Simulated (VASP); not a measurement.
# TiSi2: electronic free energy of the static lattice less the lowest against volume, fitted and tested on a withheld row

System: TiSi2, 2 Ti and 4 Si in the cell, space group Fddd. From the study “TiSi2: structure and properties in VASP”.

Method: PBEsol; plane waves and PAW (Ti_sv, Si) (VASP 6.6.1). Settings shared by all rows: PAW datasets (Ti_sv, Si), PAW release PBE 64, 7×7×7 k-mesh, ENCUT 400 eV, ISMEAR 0, SIGMA 0.05 eV. No search among competing phases was made, and a listed structure need not be the one stable at ambient conditions. All values are for a static lattice at zero temperature.

Each row is one run; the cell is scaled evenly and the fractional positions agree within 0.0002.

Computed values, one withheld:

```tsv
volume (Å³/atom)	electronic free energy of the static lattice less the lowest (meV/atom)
12.947	?
13.222	12.50
13.498	3.28
13.773	0.00
14.049	2.07
14.324	8.94
14.6	20.16
```

**Question.** Choose a law, fit it, and give the withheld electronic free energy of the static lattice less the lowest (volume = 12.947 Å³/atom).

**Law.** Energy against volume follows the Birch–Murnaghan form, which is a polynomial in the Eulerian strain: third order, a cubic in t = (V/13.773)^(−2/3) − 1. In symbols, E = c0 + c1 t + c2 t² + c3 t³, with electronic free energy of the static lattice less the lowest in meV/atom.

**Fit.** Least squares on 6 rows gives c0 = 0.0043257, c1 = 38.7867, c2 = 14956.1 and c3 = 1918.17.

```tsv
volume (Å³/atom)	t	computed	fit	computed − fit
13.222	0.027593	12.50	12.502	-0.002
13.498	0.013537	3.28	3.275	0.005
13.773	0	0.00	0.004	-0.004
14.049	-0.01314	2.07	2.073	-0.003
14.324	-0.025812	8.94	8.935	0.005
14.6	-0.038128	20.16	20.162	-0.002
```

The slope vanishes at t = -0.001297, so the minimum lies at V = 13.773 × (1 + t)^(−3/2) = 13.8 Å³/atom. There B = V d²E/dV² = (4/9)(1 + t)² (d²E/dt²) / V = 154 GPa.

Shape and fractional positions are held, so this modulus can lie above that of a cell free to relax.

**Prediction.** At volume = 12.947 Å³/atom, t = 0.042092, so the law predicts 28.279 meV/atom. The computed value is 28.31 meV/atom, 0.031 above the prediction. The row lies beyond the fitted rows, so this is an extrapolation. The miss is 8.1 times the rms residual of the fit, 0.004.

Measured cost of this study's runs, whether or not they are used above (VASP, SCF, PBEsol, TiSi2, 6 atoms, k-mesh 7×7×7, cutoff 400 eV): 7 runs, 15 to 22 s each, on 4 MPI ranks of Intel Xeon 6975P-C (Granite Rapids), shared host.

[Lines on the potential files, build, host, timing and source positions are cut from VASP's logs without a mark.]

[Logs are printed without paths, hosts, clocks, repeated set-up lines and the standing remarks that a program may print on its own settings, such as how far it seeks lower states.]

[Hosts, paths, dates, database ids (printed as entryN), source tags and the programs' standing remarks are cut or masked in the printed files.]

[A measured line is paired with the nearest computed mode of its activity, which favours agreement.]

[In band tables of VASP the shares of atoms and orbitals are scaled to a sum of 1 inside the atoms' spheres.]
